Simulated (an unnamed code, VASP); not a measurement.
## Cross-check of HgSe between VASP and the unnamed code

Wanted: the spread between two codes on one cell, functional and k mesh.

Main program and level: unnamed code; plane waves, with VASP 6.6.1 beside it; relaxation of cell and atoms at LDA.

**1. Set-up**

Symmetry: F-43m, No. 216, cubic system. Conventional cell: a = 6.072 Å, b = 6.072 Å, c = 6.072 Å, α = 90.00°, β = 90.00°, γ = 90.00°. Nearest to Hg lie 4 Se at 2.63 Å. Nearest to Se lie 4 Hg at 2.63 Å. Farther neighbours and most contacts between anions are not listed.

Coordinates:

```xyz
2
Lattice="0.0000 3.0360 3.0360 3.0360 0.0000 3.0360 3.0360 3.0360 0.0000" Properties=species:S:1:pos:R:3 pbc="T T T"
Hg    0.0000    0.0000    0.0000
Se    1.5180    1.5180    1.5180
```

**2. VASP: relaxation of cell and atoms, LDA**

The relaxed volume is the usual yardstick between codes: its relative difference is about their pressure difference at one cell divided by the bulk modulus.

Lines of VASP's logs that name or quote its potential files are left out.

INCAR

```
SYSTEM = HgSe
PREC = Accurate
ENCUT = 520
EDIFF = 1E-06
NELM = 100
ISMEAR = -1
SIGMA = 0.05
LREAL = .FALSE.
ALGO = Normal
GGA = CA
NBANDS = 15
LORBIT = 11
LWAVE = .FALSE.
LCHARG = .FALSE.
KPAR = 2
IBRION = 2
NSW = 60
ISIF = 3
EDIFFG = -0.01
```

POSCAR

```
HgSe
1.0
    0.0000000000      3.0360000000      3.0360000000
    3.0360000000      0.0000000000      3.0360000000
    3.0360000000      3.0360000000      0.0000000000
Hg Se
1 1
Direct
    0.0000000000      0.0000000000      0.0000000000
    0.2500000000      0.2500000000      0.2500000000
```

KPOINTS

```
Automatic mesh
0
Gamma
6 6 6
0 0 0
```

PAW data sets: Hg and Se (PBE family, release 64).

Run with:

```console
> mpirun -np 2 vasp_std
```

Numbers of over 12 decimals in the logs are rounded to 6 here.

The log of the run:

```text
[banner, memory and clock lines left out]
running    2 mpi-ranks, on    1 nodes
 distrk:  each k-point on    1 cores,    2 groups
 distr:  one band on    1 cores,    1 groups

 POSCAR found type information on POSCAR HgSe
 POSCAR found :  2 types and       2 ions
|                                                                             |
|               ----> ADVICE to this user running VASP <----                  |
|                                                                             |
|     You enforced a specific xc type in the INCAR file but a different       |
|     [... a line on the potential file left out ...]
|     I HOPE YOU KNOW WHAT YOU ARE DOING!                                     |
|                                                                             |

 LDA part: xc-table for (Slater(with rela. corr.)+CA(PZ))
 , standard interpolation
 POSCAR, INCAR and KPOINTS ok, starting setup
 FFT: planning ... GRIDC
 FFT: planning ... GRID_SOFT
 FFT: planning ... GRID
 WAVECAR not read
 entering main loop
       N       E                     dE             d eps       ncg     rms          rms(c)
DAV:   1     0.112585082706E+03    0.11259E+03   -0.85915E+03   480   0.108E+03
DAV:   2    -0.154343680454E+01   -0.11413E+03   -0.10691E+03   529   0.253E+02
DAV:   3    -0.589385802377E+01   -0.43504E+01   -0.43340E+01   585   0.510E+01
DAV:   4    -0.591287528761E+01   -0.19017E-01   -0.19016E-01   550   0.341E+00
DAV:   5    -0.591297224151E+01   -0.96954E-04   -0.96954E-04   627   0.224E-01    0.758E+00
DAV:   6    -0.553425397590E+01    0.37872E+00   -0.72751E-01   619   0.131E+01    0.589E+00
DAV:   7    -0.552161847187E+01    0.12636E-01   -0.14702E-01   508   0.290E+00    0.287E+00
DAV:   8    -0.551790118780E+01    0.37173E-02   -0.18023E-02   557   0.175E+00    0.203E-01
DAV:   9    -0.551740760807E+01    0.49358E-03   -0.18603E-03   571   0.664E-01    0.588E-02
DAV:  10    -0.551740328841E+01    0.43197E-05   -0.15822E-04   550   0.103E-01    0.329E-02
DAV:  11    -0.551740189932E+01    0.13891E-05   -0.15085E-05   585   0.483E-02    0.115E-02
DAV:  12    -0.551740201572E+01   -0.11641E-06   -0.19891E-06   464   0.110E-02
   1 F= -.55174020E+01 E0= -.55169115E+01  d E =-.551740E+01
 curvature:   0.00 expect dE= 0.000E+00 dE for cont linesearch  0.000E+00
 trial: gam= 0.00000 g(F)=  0.116E-46 g(S)=  0.153E-02 ort = 0.000E+00 (trialstep = 0.100E+01)
 search vector abs. value=  0.153E-02
 bond charge predicted
       N       E                     dE             d eps       ncg     rms          rms(c)
DAV:   1    -0.553581783535E+01   -0.18416E-01   -0.33988E-01   515   0.683E+00    0.974E-01
DAV:   2    -0.551972617097E+01    0.16092E-01   -0.35097E-02   508   0.272E+00    0.361E-01
DAV:   3    -0.551806848488E+01    0.16577E-02   -0.42712E-03   550   0.658E-01    0.339E-01
DAV:   4    -0.551788455790E+01    0.18393E-03   -0.37867E-04   529   0.173E-01    0.354E-02
DAV:   5    -0.551786938904E+01    0.15169E-04   -0.11352E-04   585   0.161E-01    0.195E-02
DAV:   6    -0.551786654009E+01    0.28490E-05   -0.20526E-05   529   0.636E-02    0.483E-03
DAV:   7    -0.551786671157E+01   -0.17148E-06   -0.31317E-07   282   0.537E-03
   2 F= -.55178667E+01 E0= -.55173714E+01  d E =-.464696E-03
 trial-energy change:   -0.000465  1 .order   -0.000407   -0.001532    0.000717
 step:   0.7125(harm=  0.6811)  dis= 0.00000  next Energy=    -5.517968 (dE=-0.566E-03)
 bond charge predicted
       N       E                     dE             d eps       ncg     rms          rms(c)
DAV:   1    -0.551945508558E+01   -0.15885E-02   -0.27922E-02   508   0.195E+00    0.270E-01
DAV:   2    -0.551811203139E+01    0.13431E-02   -0.29502E-03   508   0.798E-01    0.987E-02
DAV:   3    -0.551797801277E+01    0.13402E-03   -0.36398E-04   557   0.189E-01    0.928E-02
DAV:   4    -0.551796425782E+01    0.13755E-04   -0.32268E-05   522   0.536E-02    0.822E-03
DAV:   5    -0.551796299524E+01    0.12626E-05   -0.94642E-06   501   0.466E-02    0.757E-03
DAV:   6    -0.551796280134E+01    0.19391E-06   -0.16256E-06   261   0.177E-02
   3 F= -.55179628E+01 E0= -.55174689E+01  d E =-.560786E-03
 curvature:  -0.34 expect dE=-0.633E-07 dE for cont linesearch -0.633E-07
 trial: gam= 0.00000 g(F)=  0.163E-48 g(S)=  0.188E-06 ort =-0.169E-04 (trialstep = 0.942E+00)
 search vector abs. value=  0.188E-06
 reached required accuracy - stopping structural energy minimisation
```

From OUTCAR (step 2):

```text
ion  position               nearest neighbor table
   1  0.000  0.000  0.000-   2 2.63   2 2.63   2 2.63   2 2.63
   2  0.250  0.250  0.250-   1 2.63   1 2.63   1 2.63   1 2.63

  LATTYP: Found a face centered cubic cell.
 ALAT       =     6.0720000000

 Subroutine GETGRP returns: Found 24 space group operations
 (whereof 24 operations were pure point group operations)

The static configuration has the point symmetry T_d .

 Found     16 irreducible k-points:

   k-points           NKPTS =     16   k-points in BZ     NKDIM =     16   number of bands    NBANDS=     15

   dimension x,y,z NGX =    32 NGY =   32 NGZ =   32
   dimension x,y,z NGXF=    64 NGYF=   64 NGZF=   64

   ENCUT  =  520.0 eV  38.22 Ry    6.18 a.u.   7.98  7.98  7.98*2*pi/ulx,y,z

   NELECT =      18.0000    total number of electrons

 k-points in reciprocal lattice and weights: Automatic mesh
   0.00000000  0.00000000  0.00000000       0.005
   0.16666667  0.00000000  0.00000000       0.037
   0.33333333  0.00000000  0.00000000       0.037
   0.50000000  0.00000000  0.00000000       0.019
   0.16666667  0.16666667  0.00000000       0.028
   0.33333333  0.16666667  0.00000000       0.111
   0.50000000  0.16666667  0.00000000       0.111
  -0.33333333  0.16666667  0.00000000       0.111
  -0.16666667  0.16666667  0.00000000       0.056
[...]
-0.33333333  0.33333333  0.16666667       0.111
  -0.33333333  0.50000000  0.16666667       0.056

 average (electrostatic) potential at core
       1 -41.4038       2 -56.4525

 E-fermi :   1.4776

 k-point     1 :       0.0000    0.0000    0.0000
  band No.  band energies     occupation
    ...
      6      -4.9927      2.00000
      7       0.3077      2.00000
      8       1.4403      1.35616
      9       1.4403      1.35616
     10       1.4403      1.35616
     11       6.8099      0.00000
     12       6.8099      0.00000
     13       6.8099      0.00000
     14       9.6444      0.00000
     15      12.7304      0.00000

 k-point     2 :       0.1667    0.0000    0.0000
  band No.  band energies     occupation
    ...
      5      -4.9957      2.00000
      6      -4.9957      2.00000
      7      -0.9561      2.00000
      8       1.1690      1.99583
      9       1.1690      1.99583
     10       2.1566      0.00000
     11       6.3836      0.00000
     12       7.1653      0.00000
     13       7.1653      0.00000
     14      10.9307      0.00000
    ...

 k-point     3 :       0.3333    0.0000    0.0000
  band No.  band energies     occupation
    ...
      5      -4.9744      2.00000
      6      -4.9744      2.00000
      7      -2.8157      2.00000
      8       0.6816      2.00000
      9       0.6816      2.00000
     10       2.4254      0.00000
     11       7.2576      0.00000
     12       7.5486      0.00000
     13       7.5486      0.00000
     14      10.4351      0.00000
    ...

  Total       -0.0016099     -0.0016099     -0.0016099      0.0000000      0.0000000     -0.0000000
  in kB       -0.0457414     -0.0457414     -0.0457414      0.0000000      0.0000000     -0.0000000
  external PRESSURE =      -0.0457414 kB  Pullay stress =       0.0000000 kB

  energy-cutoff  :      520.00
  volume of cell :       56.39
      direct lattice vectors                 reciprocal lattice vectors
     0.000000000  3.043591276  3.043591276    -0.164279614  0.164279614  0.164279614
     3.043591276 -0.000000000  3.043591276     0.164279614 -0.164279614  0.164279614
     3.043591276  3.043591276  0.000000000     0.164279614  0.164279614 -0.164279614

 POSITION                                       TOTAL-FORCE (eV/Angst)
 -----------------------------------------------------------------------------------
      0.00000      0.00000      0.00000        -0.000000      0.000000     -0.000000
      1.52180      1.52180      1.52180         0.000000     -0.000000      0.000000
 -----------------------------------------------------------------------------------
    total drift:                               -0.000000     -0.000000     -0.000000

  FREE ENERGIE OF THE ION-ELECTRON SYSTEM (eV)
  ---------------------------------------------------
  free  energy   TOTEN  =        -5.5179628013 eV

  energy  without entropy=       -5.5169749572  energy(sigma->0) =       -5.51746888

 reached required accuracy - stopping structural energy minimisation

 total charge
# of ion       s       p       d       tot
------------------------------------------
    1        0.717   0.417   9.388  10.522
    2        1.469   2.287   0.037   3.793
--------------------------------------------------
tot          2.186   2.704   9.424  14.314

[... 3 further parts left out ...]
```

CONTCAR:

```
HgSe
   1.00000000000000
     0.0000000000000000    3.0435912761195030    3.0435912761195030
     3.0435912761195030   -0.0000000000000000    3.0435912761195030
     3.0435912761195030    3.0435912761195030    0.0000000000000000
  Hg              Se
     1     1
Direct
     0.0000000000000000    0.0000000000000000    0.0000000000000000
     0.2500000000000000    0.2500000000000000    0.2500000000000000
```

The PAW data sets were made with PBE, though LDA sets exist; this is a small mismatch. The run keeps the 24 symmetry operations of its start, so it cannot find a distortion of lower symmetry.

**3. The unnamed code: relaxation of cell and atoms, LDA**

The unnamed code runs on its default PAW (the set named soft_2) files.

The same cell, functional (in two slightly different forms), mesh and smearing now go to the unnamed code, which takes its cutoff from its data sets.

input.yaml

```yaml
crystal:
  lattice:
    - [0.0, 3.036, 3.036]
    - [3.036, 0.0, 3.036]
    - [3.036, 3.036, 0.0]
  atoms:
    - { symbol: Hg, position: [0.0, 0.0, 0.0] }
    - { symbol: Se, position: [0.25, 0.25, 0.25] }
hamiltonian:
  xc: lda
  pseudopotentials: { kind: paw }
kpoints:
  mp_grid: { grid: [6, 6, 6] }
scf:
  occupations: { method: fermi_dirac, width: 0.05 }
relax:
  f_tol: 0.01
  max_steps: 60
  cell: { stress_tol: 0.05 }
output:
  forces: true
  stress: true
  write_density: true
  write_potential: true
  elf: true
  volumetric_format: npy
```

Run with:

```console
> dft run input.yaml --threads 4 --pin off --max-ram 9216MiB --backend cpu --events-out ev --progress --plain --runs-dir out
```

The log of the run:

```text
Engine: dft, aarch64-unknown-linux-gnu
Pseudopotentials: kind: paw
Pseudopotential: Hg, paw, valence charge 20, recommended cutoff 420 eV (normal), Hg.paw
Pseudopotential: Se, paw, valence charge 16, recommended cutoff 420 eV (normal), Se.paw
Functional definition: SPW92
  exchange = slater_x
  correlation = pw_c
Crystal: 2 atoms, lattice volume = 55.967 Å³
Basis set: ecut = 420 eV, 1067 PW (Γ)
Bands: 22, of which v1, the nominal top of the filled ones, is band 18 counted from 1 (17 counted from 0)
Symmetry: 24 space group operations
Space group: F-43m (ITA 216), of the structure as read, at distance tolerance 3.8e-5 Å
k-points: 16 of 216 (time reversal used)
Non-local potential: Hg, projectors of the file, l = 0: 3, l = 1: 2, l = 2: 2, l = 3: 1
Non-local potential: Se, projectors of the file, l = 0: 2, l = 1: 2, l = 2: 3, l = 3: 1
PAW form: soft (Blöchl's): semilocal exchange-correlation on the pseudo side does not see the compensation charge
PAW frozen core: Hg, regenerated for the run's functional, and the local potential with it (the file was generated under x = pbe(κ = 0.804, μ = 0.219515), c = pbe(β = 0.066725))
PAW frozen core: Se, regenerated for the run's functional, and the local potential with it (the file was generated under x = pbe(κ = 0.804, μ = 0.219515), c = pbe(β = 0.066725))
PAW one-centre angular grid: Hg, 590 points (default); XC on 64 Gauss nodes
PAW one-centre angular grid: Se, 590 points (default); XC on 64 Gauss nodes
Initial density: superposition of atomic densities (neutral atoms: chi_scale 0, normalization atom), corrected by the library's trained network
Initial wavefunctions: pseudopotential atomic-orbital guess
Functional: x = slater, c = lda
SCF iter   1: F=—  HF=-18906.052851 eV  |F-HF|=—  |Δ(HF+E_count)|=         —  Δρ=4.84e-3  dr2=1.09e-2  ethr=1.77e-3  ⟨swp⟩=6.1  Hψ=1507  notcnv=0
preconditioner: auto → none  [insulator: Δε(μ)=0.679 eV  Ē_g=11.187 eV  σ=0.050 eV  W_gap=0.68  n_scr=14 (ndim 8)  ℏωp=21.1 eV  f_vac=0.192  D(μ)=0.13/eV (n_scr^D=0)  ε∞_Penn≈4.5]
SCF iter   2: F=—  HF=-18906.050612 eV  |F-HF|=—  |Δ(HF+E_count)|=   2.24e-3  Δρ=2.24e-3  dr2=1.08e-3  ethr=3.02e-5  ⟨swp⟩=2.1  Hψ=684  notcnv=0
SCF iter   3: F=—  HF=-18906.050481 eV  |F-HF|=—  |Δ(HF+E_count)|=   1.30e-4  Δρ=7.95e-4  dr2=1.58e-4  ethr=2.99e-6  ⟨swp⟩=1.6  Hψ=469  notcnv=0
SCF iter   4: F=—  HF=-18906.050463 eV  |F-HF|=—  |Δ(HF+E_count)|=   1.85e-5  Δρ=5.00e-5  dr2=1.55e-6  ethr=4.39e-7  ⟨swp⟩=1.4  Hψ=411  notcnv=0
SCF iter   5: F=—  HF=-18906.050465 eV  |F-HF|=—  |Δ(HF+E_count)|=   2.53e-6  Δρ=2.12e-5  dr2=3.04e-7  ethr=4.30e-9  ⟨swp⟩=2.1  Hψ=578  notcnv=0
SCF iter   6: F=-18906.050465 eV  HF=-18906.050465 eV  |F-HF|=2.83e-9  |Δ(HF+E_count)|=   7.35e-8  Δρ=6.24e-6  dr2=1.22e-8  ethr=2.78e-10  ⟨swp⟩=7.8  Hψ=2052  notcnv=0
SCF 1 converged in 6 iterations: F = -18906.050465 eV  dr2 = 1.22e-8
  greatest PAW one-centre occupation: 1.000 electrons in one spin orbital (limit 2), on the Hg atom at site 0 (counted from 0), in its partial waves of l = 0
relax step   1: F+E_penalty+E_count = -18906.05046518 eV  Δ(F+E_penalty+E_count) = +0.000e0 eV  max|allowed force component| = 9.252e-17 eV/Å  Δτ_max = 0.0000 Å  P = -0.196 GPa  Ω = 55.967 Å³  (6 SCF iters, dr2 threshold 1.00e-7 eV, accepted)
[...]
relax step   2: F+E_penalty+E_count = -18906.05061600 eV  Δ(F+E_penalty+E_count) = -1.508e-4 eV  max|allowed force component| = 2.082e-17 eV/Å  Δτ_max = 0.0000 Å  P = +0.074 GPa  Ω = 55.705 Å³  energy of the carried Pulay correction = +4.966e-5 eV  (4 SCF iters, dr2 threshold 9.59e-8 eV, accepted)
[...]
relax step   3: F+E_penalty+E_count = -18906.05061869 eV  Δ(F+E_penalty+E_count) = -2.692e-6 eV  max|allowed force component| = 2.082e-17 eV/Å  Δτ_max = 0.0000 Å  P = -0.001 GPa  Ω = 55.777 Å³  energy of the carried Pulay correction = +3.613e-5 eV  (4 SCF iters, dr2 threshold 1.35e-8 eV, accepted)
[...]
relax step   4: F+E_penalty+E_count = -18906.05056396 eV  Δ(F+E_penalty+E_count) = +5.473e-5 eV  max|allowed force component| = 1.850e-17 eV/Å  Δτ_max = 0.0000 Å  P = -0.000 GPa  Ω = 55.777 Å³  stress off target by 7.83e-6 GPa  SCF on the basis re-selected at this cell (its energy is not comparable with the rows above)  (4 SCF iters)
basis re-selected at this cell: Δ(F+E_penalty+E_count) = +5.473e-5 eV, ΔP = +0.001 GPa vs the last step (what re-selecting the basis moved, of the pressure what is left beyond the Pulay correction that the steps carried, after the strain that the cell walked since its last selection, with what the two solves' SCF thresholds leave and, on support functions, any second-order correction that the steps lacked; it is no m [...]
SCF converged after 4 iterations
Free energy (F): -18906.050564 eV
Harris-Foulkes:  -18906.050564 eV  (|F-HF|=1.09e-11)
Internal energy: -18906.049582 eV  (E = F + TS)
E sigma→0 (E₀):  -18906.050073 eV
Entropy (-TS):   -0.000982 eV (-0.491 meV/atom)
Fermi energy:    8.714623 eV
--- Per-component energies (eV) ---
  E_band       = -881.634467
  E_kinetic    = 722.881003
  E_local      = -5776.654522  (includes V_loc(G=0)·N_el)
  E_nonlocal   = -508.018586
  E_hartree    = 2636.842537
  E_xc         = -322.140586
  E_vxc        = -359.983467  (∫ρ·V_xc dr)
  E_paw        = -11482.109438  (= ΣΔE_a)
  E_vpaw       = -233.544373  (= ΣTr[D̂ρ^β])
  E_aug_tail   = 0.000258  (compensation charges beyond the density's cutoff)
  E_ewald      = -4179.643703
  E_core_change = 2.793455  (= ΣΔE_core)
  E_smearing   = -0.000982  (= −TS)
  E_closure    = 0.000000  (closes the sum)
  Σ components = -18906.050564   (vs F -18906.050564, Δ=0.00e0)
--- Forces (eV/Å), atoms counted from 1 ---
  atom   1  Hg     0.00000000     0.00000000    -0.00000000
  atom   2  Se     0.00000000    -0.00000000     0.00000000
  max |Σ_I F_I| component: 3.24e-17 eV/Å
--- Stress (GPa, compression-positive) ---
       -0.000008      -0.000000      -0.000000
       -0.000000      -0.000008       0.000000
       -0.000000       0.000000      -0.000008
  P = ⅓ Tr σ = -0.0000 GPa (-0.000 kbar)
--- Band table (eV; the first three rows and the last of 16) ---
  k-point 0: bands = [... 14 lower, 2.2121, 7.5265, 8.6775, 8.6775, 8.6775, 14.0589, 14.0589, 14.0589]
  k-point 1: bands = [... 14 lower, 2.2090, 6.2650, 8.4029, 8.4029, 9.3847, 13.6171, 14.4168, 14.4168]
  k-point 2: bands = [... 14 lower, 2.2308, 4.3900, 7.9086, 7.9086, 9.6526, 14.4893, 14.8068, 14.8068]
  k-point 15: bands = [... 14 lower, 2.7747, 3.3213, 5.9550, 6.2184, 11.9925, 12.7140, 15.7745, 16.1931]
--- Relaxed structure (3 steps of the walk, 3 accepted, 1 SCFs on fresh bases) ---
  F+E_penalty+E_count = -18906.05056396 eV   max|allowed force component| = 1.850e-17 eV/Å   (the final SCF, on the basis selected at the relaxed cell)
  cell:  # Å, volume = 55.7766 Å³
    - [0, 3.032545, 3.032545]
    - [3.032545, 0, 3.032545]
    - [3.032545, 3.032545, 0]
  atoms:
    - { symbol: Hg, position: [0, 0, 0] }
    - { symbol: Se, position: [0.25, 0.25, 0.25] }
```

The job ended after 3.6 s (4 threads of Arm Neoverse N1, shared host; peak memory 0.35 GiB; 11 s of CPU time).

**4. Comparison**

Known differences besides the potentials themselves: the two LDA forms differ slightly; both relaxations stop at a tolerance, which leaves soft axes loose, and VASP keeps its plane-wave basis; the data sets hold 36 valence electrons in the unnamed code (default PAW (the set named soft_2) files) and 18 in VASP; the cutoff is 420 eV in the unnamed code and 520 eV in VASP; the unnamed code makes its cores anew for this functional, VASP keeps those of its PBE data sets; VASP's log shows a relativistic correction to its local exchange, the unnamed code's none; the unnamed code adds a Pulay correction to the stress that steers its cell, VASP none. Total energies have different zeros and are not compared.

The two programs side by side:

| quantity | unnamed code | VASP | difference |
| --- | --- | --- | --- |
| volume (Å³) | 55.78 | 56.39 | -1.08 % |
| edge a after relaxation, in the typed setting (Å) | 4.289 | 4.304 | -0.36 % |

The walks stopped with 0.00 GPa left in the unnamed code and 0.00 GPa in VASP; each walk ends within a tolerance, so the volume difference is uncertain by about these residues over the bulk modulus, most in soft cells.

**5. What came out**

```yaml
difference_in_volume_relaxation_of_cell_and_atoms_lda: -1.1 %
```

What this shows: The difference in volume is -1.1 % (relaxation of cell and atoms, LDA), within the 1.2 % picked in this series as the mark of a large difference, as far as the stopping tolerances let one tell. How closely two codes agree says nothing of how well the functional describes the real material.

[Lines on the potential files, build, host, timing and source positions are cut from VASP's logs without a mark.]

[Logs are printed without paths, hosts, clocks, repeated set-up lines and the standing remarks that a program may print on its own settings, such as how far it seeks lower states.]

[Hosts, paths, dates, database ids (printed as entryN), source tags and the programs' standing remarks are cut or masked in the printed files.]

[VASP's PBE data sets in a run with another functional are called a small mismatch above; for pressures it isn't always small: they can move by 1 GPa and more.]
